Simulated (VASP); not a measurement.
# ScCu (R-3m) in VASP: further runs

The runs below take ScCu through single point, with PBEsol.

Everything below comes from runs of VASP 6.6.1. Logs are shortened: lines on timing, memory, paths and dates and some standing lists are left out, and cuts for length are marked.

## Step 1: The cell of the first run

The structure is trigonal, space group R-3m (No. 166). The conventional cell has a = 4.488 Å, b = 4.488 Å, c = 5.936 Å, α = 90.00°, β = 90.00°, γ = 120.00°. Within 3.7 Å of Sc (site symmetry -3m) lie 8 Cu at 2.77 to 2.97 Å and 6 Sc at 3.26 Å. Cu (site symmetry -3m) has 8 Sc at 2.77 to 2.97 Å and 6 Cu at 3.26 Å within 3.7 Å.

## Step 2: Single point, PBEsol

INCAR

```
PREC = Accurate
ENCUT = 520
EDIFF = 1E-6
ISMEAR = 0
SIGMA = 0.15
LREAL = F
LASPH = T
NELM = 80
ALGO = Fast
ISIF = 2
LWAVE = F
LCHARG = F
GGA = PS
NBANDS = 18
```

KPOINTS

```
Automatic mesh
0
Gamma
  16 16 16
```

POSCAR

```
ScCu
1.0
    3.2581614897      0.0846275712      0.0846275712
    0.0846275712      3.2581614897      0.0846275712
    0.0846275712      0.0846275712      3.2581614897
Sc Cu
1 1
Direct
    0.5000000000      0.5000000000      0.5000000000
    0.0000000000      0.0000000000      0.0000000000
```

Potentials or basis: VASP PAW PBE potentials, release 64 (Sc_sv, Cu).

The run is started by

```sh
$ cat potpaw_PBE.64/Sc_sv/POTCAR potpaw_PBE.64/Cu/POTCAR > POTCAR
$ mpirun -np 1 vasp_std > vasp.out
```

OUTCAR:

```text
PREC = Accurate
   ENCUT = 520
   EDIFF = 1E-6
   ISMEAR = 0
   LREAL = F
   LASPH = T
   NELM = 80
   ISIF = 2
   GGA = PS

 ion  position               nearest neighbor table
   1  0.500  0.500  0.500-   2 2.77   2 2.77   2 2.77   2 2.77   2 2.77   2 2.77   2 2.97   2 2.97

   2  0.000  0.000  0.000-   1 2.77   1 2.77   1 2.77   1 2.77   1 2.77   1 2.77   1 2.97   1 2.97

  LATTYP: Found a trigonal (rhomboedric) cell.
 ALAT       =     3.2603588675
 COS(alpha) =     0.0525517939

  Lattice vectors:

 A1 = (   3.2581614897,   0.0846275712,   0.0846275712)
 A2 = (   0.0846275712,   3.2581614897,   0.0846275712)
 A3 = (   0.0846275712,   0.0846275712,   3.2581614897)

Analysis of symmetry for initial positions (statically):
=====================================================================
 Subroutine PRICEL returns:
 Original cell was already a primitive cell.

 Routine SETGRP: Setting up the symmetry group for a
 trigonal (rhombohedral) supercell.

 Subroutine GETGRP returns: Found 12 space group operations
 (whereof 12 operations were pure point group operations)
 out of a pool of 12 trial point group operations.

The static configuration has the point symmetry D_3d.

Analysis of symmetry for dynamics (positions and initial velocities):
=====================================================================
 Subroutine PRICEL returns:
 Original cell was already a primitive cell.

 Routine SETGRP: Setting up the symmetry group for a
 trigonal (rhombohedral) supercell.

 Subroutine GETGRP returns: Found 12 space group operations
 (whereof 12 operations were pure point group operations)
 out of a pool of 12 trial point group operations.

The dynamic configuration has the point symmetry D_3d.

 Subroutine INISYM returns: Found 12 space group operations
 (whereof 12 operations are pure point group operations),
 and found     1 'primitive' translations

----------------------------------------------------------------------------------------

                                     Primitive cell

  volume of cell :      34.5186

  direct lattice vectors                    reciprocal lattice vectors
     3.258161490  0.084627571  0.084627571     0.307325734 -0.007780398 -0.007780398
     0.084627571  3.258161490  0.084627571    -0.007780398  0.307325734 -0.007780398
     0.084627571  0.084627571  3.258161490    -0.007780398 -0.007780398  0.307325734

  length of vectors
     3.260358867  3.260358867  3.260358867     0.307522643  0.307522643  0.307522643

  position of ions in fractional coordinates (direct lattice)
     0.500000000  0.500000000  0.500000000
     0.000000000  0.000000000  0.000000000

  ion indices of the primitive-cell ions
   primitive index   ion index
                 1           1
                 2           2

----------------------------------------------------------------------------------------

 KPOINTS: Automatic mesh

Automatic generation of k-mesh.
 Grid dimensions read from file:
 generate k-points for:   16   16   16

 Generating k-lattice:

  Cartesian coordinates                     Fractional coordinates (reciprocal lattice)
     0.019207858 -0.000486275 -0.000486275     0.062500000  0.000000000  0.000000000
    -0.000486275  0.019207858 -0.000486275     0.000000000  0.062500000  0.000000000
    -0.000486275 -0.000486275  0.019207858     0.000000000  0.000000000  0.062500000

  Length of vectors
     0.019220165  0.019220165  0.019220165

  Shift w.r.t. Gamma in fractional coordinates (k-lattice)
     0.000000000  0.000000000  0.000000000

 Subroutine IBZKPT returns following result:
 ===========================================

 Found    417 irreducible k-points:

 Following reciprocal coordinates:
            Coordinates               Weight
  0.000000  0.000000  0.000000      1.000000
  0.062500 -0.000000 -0.000000      6.000000
  0.125000 -0.000000 -0.000000      6.000000
  0.187500 -0.000000 -0.000000      6.000000
  0.250000 -0.000000 -0.000000      6.000000
  0.312500  0.000000  0.000000      6.000000
[... 16 lines left out ...]
 -0.125000  0.062500  0.000000     12.000000
 -0.062500  0.062500  0.000000      6.000000
 [... further k-points ...]
   k-points           NKPTS =    417   k-points in BZ     NKDIM =    417   number of bands    NBANDS=     18
   number of dos      NEDOS =    301   number of ions     NIONS =      2
   total plane-waves  NPLWV =  13824
   dimension x,y,z NGX =    24 NGY =   24 NGZ =   24
   dimension x,y,z NGXF=    48 NGYF=   48 NGZF=   48
   ions per type =               1   1
   NGX,Y,Z   is equivalent  to a cutoff of  12.24, 12.24, 12.24 a.u.
   NGXF,Y,Z  is equivalent  to a cutoff of  24.48, 24.48, 24.48 a.u.
 SYSTEM =  unknown system
   PREC   = accura    normal or accurate (medium, high low for compatibility)
   ISTART =      0    job   : 0-new  1-cont  2-samecut
   ICHARG =      2    charge: 1-file 2-atom 10-const
   ISPIN  =      1    spin polarized calculation?
   LNONCOLLINEAR =      F non collinear calculations
   LSORBIT =      F    spin-orbit coupling
   LASPH  =      T    aspherical Exc in radial PAW
   ENCUT  =  520.0 eV  38.22 Ry    6.18 a.u.   6.06  6.06  6.06*2*pi/ulx,y,z
   NELM   =     80;   NELMIN=  2; NELMDL= -5     # of ELM steps
   EDIFF  = 0.1E-05   stopping-criterion for ELM
   LREAL  =      F    real-space projection
   EDIFFG = 0.1E-04   stopping-criterion for IOM
   NSW    =      0    number of steps for IOM
   IBRION =     -1    ionic relax: 0-MD 1-quasi-New 2-CG
   NFREE  =      0    steps in history (QN), initial steepest desc. (CG)
   ISIF   =      2    stress and relaxation
   ISYM   =      2    0-nonsym 1-usesym 2-fastsym
   POTIM  = 0.5000    time-step for ionic-motion
   TEBEG  =    0.0;   TEEND  =   0.0 temperature during run
   PSTRESS=    0.0 pullay stress
   NELECT =      22.0000    total number of electrons
   NUPDOWN=      -1.0000    fix difference up-down
   EMIN   =  10.00;   EMAX   =-10.00  energy-range for DOS
   EFERMI =   0.00;   METHOD = LEGACY
   ISMEAR =     0;   SIGMA  =   0.15  broadening in eV -4-tet -1-fermi 0-gaus
   EFERMI_NEDOS =   21; number of points for ismear=-14 and -15
   IALGO  =     68    algorithm
   IMIX   =      4    mixing-type and parameters
     AMIX     =   0.40;   BMIX     =  1.00
     AMIX_MAG =   1.60;   BMIX_MAG =  1.00
  volume/ion in A,a.u.               =      17.26       116.47
  Fermi-wavevector in a.u.,A,eV,Ry     =   1.408850  2.662340 27.005625  1.984857
  Thomas-Fermi vector in A             =   2.530966
   LORBIT       =      0    0 simple, 1 ext, 2 COOP (PROOUT), +10 PAW based schemes
   GGA     = PS    functional components
   LHFCALC =     F    Hartree Fock is set to
   AEXX    =    0.0000 exact exchange contribution
   IVDW    =     0    specifies the selected vdW correction
   LEPSILON=     F    determine dielectric tensor
   LRPA    =     F    only Hartree local field effects (RPA)
 non-spin polarized calculation
 RMM-DIIS sequential band-by-band and
 Gauss-broadening in eV      SIGMA  =   0.15
  energy-cutoff  :      520.00
  volume of cell :       34.52
 maximum number of plane-waves:       962
   NGX = 13   NGY = 13   NGZ = 13

 number of electron      21.9999996 magnetization

 Free energy of the ion-electron system (eV)
  ---------------------------------------------------
  ext. energy  EPLUGINS =         0.00000000
  ---------------------------------------------------
  free energy    TOTEN  =       -11.39591161 eV

  energy without entropy =      -11.38052728  energy(sigma->0) =      -11.38821945

 E-fermi :   5.3584     XC(G=0): -11.2567

 val. band max:        5.3524399679   @ k =  -0.3750   0.3750   0.0625
 cond. band min:       5.3584540308   @ k =  -0.3125  -0.3125   0.2500
 fundamental gap:      0.0060140629
 Fermi energy:         5.3584109350

 k-point     1 :       0.0000    0.0000    0.0000
  band No.  band energies     occupation
      1     -44.1093      2.00000
      2     -22.7191      2.00000
      3     -22.7191      2.00000
      4     -22.7160      2.00000
      5      -1.7161      2.00000
      6       1.5262      2.00000
[... 10 lines left out ...]
     17      12.1397      0.00000
     18      12.2360      0.00000

 k-point     2 :       0.0625   -0.0000   -0.0000
  band No.  band energies     occupation
      1     -44.1085      2.00000
      2     -22.7273      2.00000
      3     -22.7184      2.00000
      4     -22.7162      2.00000
      5      -1.6518      2.00000
      6       1.5405      2.00000
[... 10 lines left out ...]
     17      12.3244      0.00000
     18      12.3698      0.00000

 k-point     3 :       0.1250   -0.0000   -0.0000
  band No.  band energies     occupation
      1     -44.1061      2.00000
      2     -22.7530      2.00000
      3     -22.7164      2.00000
      4     -22.7143      2.00000
      5      -1.4612      2.00000
      6       1.5817      2.00000
[... 10 lines left out ...]
     17      12.7920      0.00000
     18      12.8146      0.00000

 k-point     4 :       0.1875   -0.0000   -0.0000
  band No.  band energies     occupation
      1     -44.1026      2.00000
      2     -22.7913      2.00000
      3     -22.7133      2.00000
      4     -22.7113      2.00000
      5      -1.1507      2.00000
      6       1.6448      2.00000
[... 375 lines left out ...]
      4     -22.7116      2.00000
      5      -1.0706      2.00000
      6       1.6638      2.00000
[... 10 lines left out ...]
     17      12.9616      0.00000
     18      13.6263      0.00000

 k-point    23 :      -0.1250    0.0625    0.0000
  band No.  band energies     occupation
      1     -44.1053      2.00000
      2     -22.7526      2.00000
      3     -22.7246      2.00000
      4     -22.7146      2.00000
      5      -1.3849      2.00000
      6       1.6006      2.00000
[... 10 lines left out ...]
     17      12.3915      0.00000
     18      12.9882      0.00000

 k-point    24 :      -0.0625    0.0625    0.0000
  band No.  band energies     occupation
      1     -44.1077      2.00000
      2     -22.7281      2.00000
      3     -22.7253      2.00000
      4     -22.7165      2.00000
      5      -1.5810      2.00000
      6       1.5575      2.00000
[... 10 lines left out ...]
     17      12.0091      0.00000
     18      12.5367      0.00000

 [... further k-points ...]
[... 5 lines left out ...]
  --------------------------------------------------------------------------------------
  -------------------------------------------------------------------------------------
  Total       -0.7116264     -0.7116264     -0.7116264     -0.4652988     -0.4652988     -0.4652988
  in kB      -33.0300649    -33.0300649    -33.0300649    -21.5967945    -21.5967945    -21.5967945
  external PRESSURE =     -33.0300649 kB  Pullay stress =       0.0000000 kB

 VOLUME and BASIS-vectors are now :
 -----------------------------------------------------------------------------
  energy-cutoff  :      520.00
  volume of cell :       34.52
      direct lattice vectors                 reciprocal lattice vectors
     3.258161490  0.084627571  0.084627571     0.307325734 -0.007780398 -0.007780398
     0.084627571  3.258161490  0.084627571    -0.007780398  0.307325734 -0.007780398
     0.084627571  0.084627571  3.258161490    -0.007780398 -0.007780398  0.307325734

 POSITION                                       TOTAL-FORCE (eV/Angst)
 -----------------------------------------------------------------------------------
      1.71371      1.71371      1.71371         0.000000      0.000000     -0.000000
      0.00000      0.00000      0.00000        -0.000000     -0.000000      0.000000
 -----------------------------------------------------------------------------------
    total drift:                               -0.000000      0.000000     -0.000000

  FREE ENERGIE OF THE ION-ELECTRON SYSTEM (eV)
  ---------------------------------------------------
  free  energy   TOTEN  =       -11.3959116113 eV

  energy  without entropy=      -11.3805272840  energy(sigma->0) =      -11.38821945
```

Wall time 2.5 min (1 thread of Oxide Virtual Turin-like, shared host); peak memory 0.33 GiB.

What came out:

```yaml
Free_energy: -11.3959 eV
Pressure: -3.3 GPa
Band_gap_on_the_k_mesh: zero (band 11 reaches 6.05 eV, above the bottom of band 12 at 4.05 eV)
```

Stress tensor (GPa, compression positive):
```
-3.30 -2.16 -2.16
-2.16 -3.30 -2.16
-2.16 -2.16 -3.30
```

Caveat: the PAW data sets were made with another functional, which shifts forces and pressure a little.

## Step 3: Single point, PBEsol

INCAR

```
SYSTEM = ScCu
PREC = Accurate ; ENCUT = 520
EDIFF = 1E-7 ; ISMEAR = 0
SIGMA = 0.15 ; LREAL = .False.
LASPH = .True. ; NELM = 100
ALGO = Fast ; ISIF = 2
LWAVE = .False. ; LCHARG = .False.
GGA = PS ; NBANDS = 18
```

KPOINTS

```
Automatic mesh
0
Gamma
  16 16 16
  0 0 0
```

POSCAR

```
ScCu
1.0
    3.4185857820     -0.6837171564     -0.6837171564
   -0.6837171564      3.4185857820     -0.6837171564
   -0.6837171564     -0.6837171564      3.4185857820
Sc Cu
1 1
Direct
    0.5000000000      0.5000000000      0.5000000000
    0.0000000000      0.0000000000      0.0000000000
```

Potentials or basis: VASP PAW PBE potentials, release 64 (Sc_sv, Cu).

The run is started by

```sh
$ cat potpaw_PBE.64/Sc_sv/POTCAR potpaw_PBE.64/Cu/POTCAR > POTCAR
$ mpirun -np 1 vasp_std > vasp.out
```

OUTCAR:

```text
SYSTEM = ScCu
   PREC = Accurate
   ENCUT = 520
   EDIFF = 1E-7
   ISMEAR = 0
   LREAL = .False.
   LASPH = .True.
   NELM = 100
   ISIF = 2
   GGA = PS

 ion  position               nearest neighbor table
   1  0.500  0.500  0.500-   2 1.78   2 1.78
   2  0.000  0.000  0.000-   1 1.78   1 1.78

  LATTYP: Found a body centered cubic cell.
 ALAT       =     4.1023029384

  Lattice vectors:

 A1 = (   3.4185857820,  -0.6837171564,  -0.6837171564)
 A2 = (  -0.6837171564,   3.4185857820,  -0.6837171564)
 A3 = (  -0.6837171564,  -0.6837171564,   3.4185857820)

Analysis of symmetry for initial positions (statically):
[... 670 lines left out ...]
      5      -2.6228      2.00000
      6      -2.1895      2.00000
[... 10 lines left out ...]
     17      13.4059      0.00000
     18      16.1542      0.00000

 [... further k-points ...]
[... 5 lines left out ...]
  --------------------------------------------------------------------------------------
  -------------------------------------------------------------------------------------
  Total       12.6047254     12.6047254     12.6047254     16.4958835     16.4958835     16.4958835
  in kB      585.0470364    585.0470364    585.0470364    765.6547384    765.6547384    765.6547384
  external PRESSURE =     585.0470364 kB  Pullay stress =       0.0000000 kB

 VOLUME and BASIS-vectors are now :
 -----------------------------------------------------------------------------
  energy-cutoff  :      520.00
  volume of cell :       34.52
      direct lattice vectors                 reciprocal lattice vectors
     3.418585782 -0.683717156 -0.683717156     0.325020690  0.081255173  0.081255173
    -0.683717156  3.418585782 -0.683717156     0.081255173  0.325020690  0.081255173
    -0.683717156 -0.683717156  3.418585782     0.081255173  0.081255173  0.325020690

 POSITION                                       TOTAL-FORCE (eV/Angst)
 -----------------------------------------------------------------------------------
      1.02558      1.02558      1.02558         0.000000     -0.000000      0.000000
      0.00000      0.00000      0.00000        -0.000000      0.000000      0.000000
 -----------------------------------------------------------------------------------
    total drift:                               -0.000000      0.000000      0.000000

  FREE ENERGIE OF THE ION-ELECTRON SYSTEM (eV)
  ---------------------------------------------------
  free  energy   TOTEN  =        -4.0315303719 eV

  energy  without entropy=       -4.0172226562  energy(sigma->0) =       -4.02437651
```

OSZICAR:

```text
N       E                     dE             d eps       ncg     rms          rms(c)
DAV:   1     0.225263182721E+03    0.22526E+03   -0.11476E+04 15436   0.170E+03
DAV:   2     0.547059012358E+01   -0.21979E+03   -0.21350E+03 15028   0.407E+02
DAV:   3    -0.487523134532E+01   -0.10346E+02   -0.10127E+02 18336   0.122E+02
[... 15 lines left out ...]
RMM:  19    -0.403153064579E+01    0.48389E-04   -0.13597E-04 27105   0.162E-01    0.120E-02
RMM:  20    -0.403153208486E+01   -0.14391E-05   -0.33711E-06 18683   0.247E-02    0.154E-02
RMM:  21    -0.403153053395E+01    0.15509E-05   -0.18215E-06 19245   0.199E-02    0.559E-03
RMM:  22    -0.403153037625E+01    0.15770E-06   -0.26369E-06 19214   0.236E-02    0.189E-03
RMM:  23    -0.403153037194E+01    0.43083E-08   -0.24285E-07 15175   0.651E-03
   1 F= -.40315304E+01 E0= -.40243765E+01  d E =-.143077E-01
```

stdout:

```text
POSCAR found type information on POSCAR ScCu
 POSCAR found :  2 types and       2 ions
 scaLAPACK will be used
 -----------------------------------------------------------------------------
|                                                                             |
|                                                                             |
|     You enforced a specific xc type in the INCAR file but a different       |
|     I HOPE YOU KNOW WHAT YOU ARE DOING!                                     |
|                                                                             |
 -----------------------------------------------------------------------------

 LDA part: xc-table for (Slater+PW92), standard interpolation
 POSCAR, INCAR and KPOINTS ok, starting setup
 FFT: planning ... GRIDC
 FFT: planning ... GRID_SOFT
 FFT: planning ... GRID
 WAVECAR not read
 entering main loop
```

It took 11 min on 1 thread of Oxide Virtual Turin-like, shared host; peak memory 0.34 GiB.

What came out:

- Free energy: -4.0315 eV
- Pressure: 58.5 GPa
- Band gap on the k mesh: zero (band 11 reaches 7.30 eV, above the bottom of band 12 at 4.13 eV)

Stress tensor (GPa, compression positive):
```
58.50 76.57 76.57
76.57 58.50 76.57
76.57 76.57 58.50
```

Levels at points of the mesh, in eV from the Fermi level:
```tsv
k point	band 8	band 9	band 10	band 11	band 12	band 13	band 14	band 15
(0.00, 0.00, 0.00)	-6.28	-5.22	-5.22	2.04	2.04	2.73	3.61	3.61
(0.50, 0.00, 0.00)	-5.16	-4.93	-2.77	-0.97	-0.45	1.65	1.97	2.15
(0.50, 0.00, 0.50)	-5.60	-4.92	-2.28	-1.60	1.37	3.25	3.56	4.16
(0.50, 0.50, 0.50)	-5.03	-5.03	-2.21	-2.21	1.58	2.84	2.84	2.90
```

Caveat: the PAW data sets were made with another functional, which shifts forces and pressure a little.
